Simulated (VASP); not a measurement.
# WSeS in VASP: a series of runs, part 2 of 2

VASP 6.6.1. The steps go on from the part before.

### 3 Single point, PBE+D3(BJ)

This run uses another cell than the first one.

INCAR

```
ALGO = Normal
DIPOL = 0.5 0.5 0.501
EDIFF = 1E-6
ENCUT = 400
GGA = PE
GGA_COMPAT = False
IDIPOL = 3
ISIF = 2
ISMEAR = 0
IVDW = 12
LASPH = True
LCHARG = False
LDIPOL = True
LREAL = False
LWAVE = False
NBANDS = 20
NELM = 120
NELMDL = -8
PREC = Accurate
SIGMA = 0.02
```

KPOINTS

```
k-points
0
Gamma
  12 12 1
```

POSCAR

```
WSeS
1.0
    3.3080000000      0.0000000000      0.0000000000
   -1.6540000000      2.8648120357      0.0000000000
    0.0000000000      0.0000000000     32.5189185860
Se W S
1 1 1
Direct
    0.6666666667      0.3333333333      0.4481445882
    0.3333333333      0.6666666667      0.5027990146
    0.6666666667      0.3333333333      0.5518688246
```

Potentials or basis: VASP PAW PBE potentials, release 64 (Se, W_sv, S).

Launch:

```console
$ cat potpaw_PBE.64/Se/POTCAR potpaw_PBE.64/W_sv/POTCAR potpaw_PBE.64/S/POTCAR > POTCAR
$ mpirun -np 1 vasp_std > vasp.out
```

OUTCAR:

```text
EDIFF = 1E-6
   ENCUT = 400
   GGA = PE
   ISIF = 2
   ISMEAR = 0
   IVDW = 12
   LASPH = True
   LREAL = False
   NELM = 120
   NELMDL = -8
   PREC = Accurate
 IVDW          = 12

 ion  position               nearest neighbor table
   1  0.667  0.333  0.448-   2 2.61   2 2.61   2 2.61
   2  0.333  0.667  0.503-   3 2.49   3 2.49   3 2.49   1 2.61   1 2.61   1 2.61
   3  0.667  0.333  0.552-   2 2.49   2 2.49   2 2.49

  LATTYP: Found a hexagonal cell.
 ALAT       =     3.3080000000
 C/A-ratio  =     9.8303865133

  Lattice vectors:

 A1 = (   3.3080000000,   0.0000000000,   0.0000000000)
 A2 = (  -1.6540000000,   2.8648120357,   0.0000000000)
 A3 = (   0.0000000000,   0.0000000000,  32.5189185860)

Analysis of symmetry for initial positions (statically):
=====================================================================
 Subroutine PRICEL returns:
 Original cell was already a primitive cell.

 Routine SETGRP: Setting up the symmetry group for a
 hexagonal supercell.

 Subroutine GETGRP returns: Found  6 space group operations
 (whereof  6 operations were pure point group operations)
[... 166 lines left out ...]
 cond. band min:      -1.5770157492   @ k =   0.1667   0.1667   0.0000
 fundamental gap:      1.6092223790
 Fermi energy:        -3.0822745235

 k-point     1 :       0.0000    0.0000    0.0000
  band No.  band energies     occupation
      1     -77.4130      2.00000
      2     -41.5770      2.00000
      3     -41.4779      2.00000
      4     -41.4779      2.00000
      5     -17.5309      2.00000
      6     -16.2808      2.00000
[... 426 lines left out ...]
     19       3.3676      0.00000
     20       5.7155      0.00000

------------------------ aborting loop because EDIFF is reached ----------------------------------------

 vacuum level on the upper side and lower side of the slab       (xc-potential included)         0.233        -0.459

 Edisp (eV)   -0.90759

 E8    (eV) :    -0.4201

  FORCE on cell =-STRESS in cart. coord.  units (eV):
  Direction    XX          YY          ZZ          XY          YZ          ZX
  --------------------------------------------------------------------------------------
  -------------------------------------------------------------------------------------
  Total      -3.87311    -3.87311    -4.68764    -0.00000    -0.00000     0.00000
  in kB     -20.13598   -20.13598   -24.37064    -0.00000    -0.00000     0.00000
  external pressure =      -21.55 kB  Pullay stress =        0.00 kB

 VOLUME and BASIS-vectors are now :
 -----------------------------------------------------------------------------
  energy-cutoff  :      400.00
  volume of cell :      308.18
      direct lattice vectors                 reciprocal lattice vectors
     3.308000000  0.000000000  0.000000000     0.302297461  0.174531520  0.000000000
    -1.654000000  2.864812036  0.000000000     0.000000000  0.349063041  0.000000000
     0.000000000  0.000000000 32.518918586     0.000000000  0.000000000  0.030751330

 POSITION                                       TOTAL-FORCE (eV/Angst)
 -----------------------------------------------------------------------------------
      1.65400      0.95494     14.57318        -0.000000     -0.000000      1.376845
     -0.00000      1.90987     16.35048        -0.000000      0.000000      0.011768
      1.65400      0.95494     17.94618         0.000000     -0.000000     -1.388613
 -----------------------------------------------------------------------------------
    total drift:                               -0.000000     -0.000000     -0.000319

  FREE ENERGIE OF THE ION-ELECTRON SYSTEM (eV)
  ---------------------------------------------------
  free  energy   TOTEN  =       -23.3943923816 eV

  energy  without entropy=      -23.3943923816  energy(sigma->0) =      -23.39439238

 vacuum level on the upper side and lower side of the slab         2.505         1.811
```

OSZICAR:

```text
N       E                     dE             d eps       ncg     rms          rms(c)
DAV:   1     0.153414464205E+03    0.15341E+03   -0.11442E+04   960   0.784E+02
DAV:   2    -0.850243227714E+01   -0.16192E+03   -0.15748E+03  1096   0.192E+02
DAV:   3    -0.236639379542E+02   -0.15162E+02   -0.15105E+02  1048   0.594E+01
[... 18 lines left out ...]
DAV:  22    -0.224867700440E+02   -0.13669E-04   -0.37033E-07   796   0.296E-03    0.176E-03
DAV:  23    -0.224867934901E+02   -0.23446E-04   -0.60806E-07   784   0.268E-03    0.102E-03
DAV:  24    -0.224867962418E+02   -0.27518E-05   -0.39331E-08   680   0.881E-04    0.315E-04
DAV:  25    -0.224868009139E+02   -0.46720E-05   -0.91405E-08   664   0.820E-04    0.410E-04
DAV:  26    -0.224868014773E+02   -0.56345E-06   -0.36393E-09   588   0.292E-04
   1 F= -.23394392E+02 E0= -.23394392E+02  d E =-.288415E-15
```

It took 3.6 min on 1 thread of Intel Xeon (Emerald Rapids), shared host; peak memory 0.39 GiB.

What came out:

```
Free energy                : -23.3944 eV
Largest force              : 1.389 eV/Å
Band gap on the k mesh     : 1.61 eV (least direct gap 1.64 eV)
Dispersion energy per atom : -0.303 eV
```

Forces on the atoms (eV/Å):
```
Se   0.000  0.000  1.377
W    0.000  0.000  0.012
S    0.000  0.000 -1.389
```

Caveat: spin-orbit coupling is left out, which moves the levels of the heavy elements.

### 4 Single point, PBE+D3(BJ)

INCAR

```
SYSTEM = WSeS
PREC     = Accurate       ! precision mode
ENCUT    = 400            ! plane-wave cutoff, eV
EDIFF    = 1E-6           ! SCF threshold, eV
ISMEAR   = 0              ! smearing method
SIGMA    = 0.02           ! smearing width, eV
LREAL    = .False.        ! projectors in reciprocal space
LASPH    = .True.         ! aspherical terms in the spheres
NELM     = 120            ! most SCF steps
ALGO     = Normal         ! electronic algorithm
ISIF     = 2              ! what is computed and relaxed
LWAVE    = .False.        ! write WAVECAR
LCHARG   = .False.        ! write CHGCAR
LDIPOL   = .True.       
IDIPOL   = 3            
DIPOL    = 0.5 0.5 0.501
GGA      = PE             ! functional
IVDW     = 12             ! dispersion correction
NBANDS   = 20             ! bands
GGA_COMPAT= .False.      
NELMDL   = -8
```

KPOINTS

```
regular mesh
0
Gamma
  12 12 1
  0 0 0
```

POSCAR

```
WSeS
1.0
    3.0500000000      0.0000000000      0.0000000000
   -1.5250000000      2.6413774815      0.0000000000
    0.0000000000      0.0000000000     32.5189185860
Se W S
1 1 1
Direct
    0.6666666667      0.3333333333      0.4464071381
    0.3333333333      0.6666666667      0.5028925606
    0.6666666667      0.3333333333      0.5536062748
```

Launch:

```console
$ cat potpaw_PBE.64/Se/POTCAR potpaw_PBE.64/W_sv/POTCAR potpaw_PBE.64/S/POTCAR > POTCAR
$ mpirun -np 1 vasp_std > vasp.out
```

It took 2 min on 1 thread of Intel Xeon 8481C, shared host; peak memory 0.31 GiB.

It converged, with:

| Property | Result |
| --- | --- |
| Free energy | -23.2445 eV |
| Largest force | 0.790 eV/Å |
| Band gap on the k mesh | 1.34 eV (least direct gap 1.85 eV) |
| Dispersion energy per atom | -0.354 eV |

Forces in eV/Å, atoms in the order of the input:
```
Se   0.000  0.000  0.787
W    0.000  0.000  0.003
S    0.000  0.000 -0.790
```

Levels at points of the mesh, in eV from the valence-band top:
| k point | band 10 | band 11 | band 12 | band 13 | band 14 | band 15 | band 16 | band 17 |
| --- | --- | --- | --- | --- | --- | --- | --- | --- |
| (0.00, 0.00, 0.00) | -1.95 | -1.00 | -0.37 | -0.37 | 3.34 | 3.34 | 3.74 | 3.74 |
| (0.50, 0.00, 0.00) | -2.73 | -2.69 | -1.09 | -0.25 | 2.91 | 3.71 | 3.95 | 4.66 |

Caveat: spin-orbit coupling is left out, which moves the levels of the heavy elements.

### 5 Single point, PBE+D3(BJ)

This run uses another cell than the first one.

INCAR

```
PREC = Accurate
ENCUT = 400
EDIFF = 1E-6
ISMEAR = 0
SIGMA = 0.02
LREAL = False
LASPH = True
NELM = 120
ALGO = Normal
ISIF = 2
LWAVE = False
LCHARG = False
LDIPOL = True
IDIPOL = 3
DIPOL = 0.5 0.5 0.501
GGA = PE
IVDW = 12
NBANDS = 20
GGA_COMPAT = False
NELMDL = -8
```

KPOINTS

```
Automatic mesh
0
Gamma
  12 12 1
```

POSCAR

```
WSeS
1.0
    3.1360000000      0.0000000000      0.0000000000
   -1.5680000000      2.7158556663      0.0000000000
    0.0000000000      0.0000000000     32.5189185860
Se W S
1 1 1
Direct
    0.6666666667      0.3333333333      0.4533569387
    0.3333333333      0.6666666667      0.5025183764
    0.6666666667      0.3333333333      0.5466564742
```

Launch:

```console
$ cat potpaw_PBE.64/Se/POTCAR potpaw_PBE.64/W_sv/POTCAR potpaw_PBE.64/S/POTCAR > POTCAR
$ mpirun -np 1 vasp_std > vasp.out
```

It took 2.8 min on 1 thread of Intel Xeon 8481C, shared host; peak memory 0.31 GiB.

Results (log left out):

```
Free energy                : -23.0416 eV
Largest force              : 3.483 eV/Å
Band gap on the k mesh     : 1.65 eV (least direct gap 1.81 eV)
Dispersion energy per atom : -0.351 eV
```

Forces in eV/Å, atoms in the order of the input:
```
Se   0.000  0.000 -3.483
W    0.000  0.000  0.235
S    0.000  0.000  3.248
```

Levels at points of the mesh, in eV from the valence-band top:
```
           k point  band 10  band 11  band 12  band 13  band 14  band 15  band 16  band 17
(0.00, 0.00, 0.00)    -2.27    -1.67    -1.67     0.00     3.24     3.24     3.79     3.79
(0.50, 0.00, 0.00)    -3.82    -2.12    -1.18    -1.06     2.90     3.35     4.22     5.16
```

Caveat: spin-orbit coupling is left out, which moves the levels of the heavy elements.

### 6 Overview

```tsv
cell	gap on the mesh (eV)	largest force (eV/Å)
a = 3.050, b = 3.050, c = 32.519 Å, angles 90.0, 90.0, 120.0°, 3 atoms, atomic positions A	1.53	0.25
a = 3.308, b = 3.308, c = 32.519 Å, angles 90.0, 90.0, 120.0°, 3 atoms, atomic positions A	1.61	1.39
a = 3.050, b = 3.050, c = 32.519 Å, angles 90.0, 90.0, 120.0°, 3 atoms, atomic positions B	1.34	0.79
a = 3.136, b = 3.136, c = 32.519 Å, angles 90.0, 90.0, 120.0°, 3 atoms, atomic positions C	1.65	3.48
```

Alike in all rows: task single point; level PBE+D3(BJ); potentials or basis VASP PAW PBE potentials, release 64 (Se, W_sv, S); no spin polarisation; k mesh 12 × 12 × 1; cutoff (eV) 400; smearing gaussian 0.02 eV.

Caveats: spin-orbit coupling is left out, which moves the levels of the heavy elements.

Absolute energies hang on the potentials; compare differences alone.
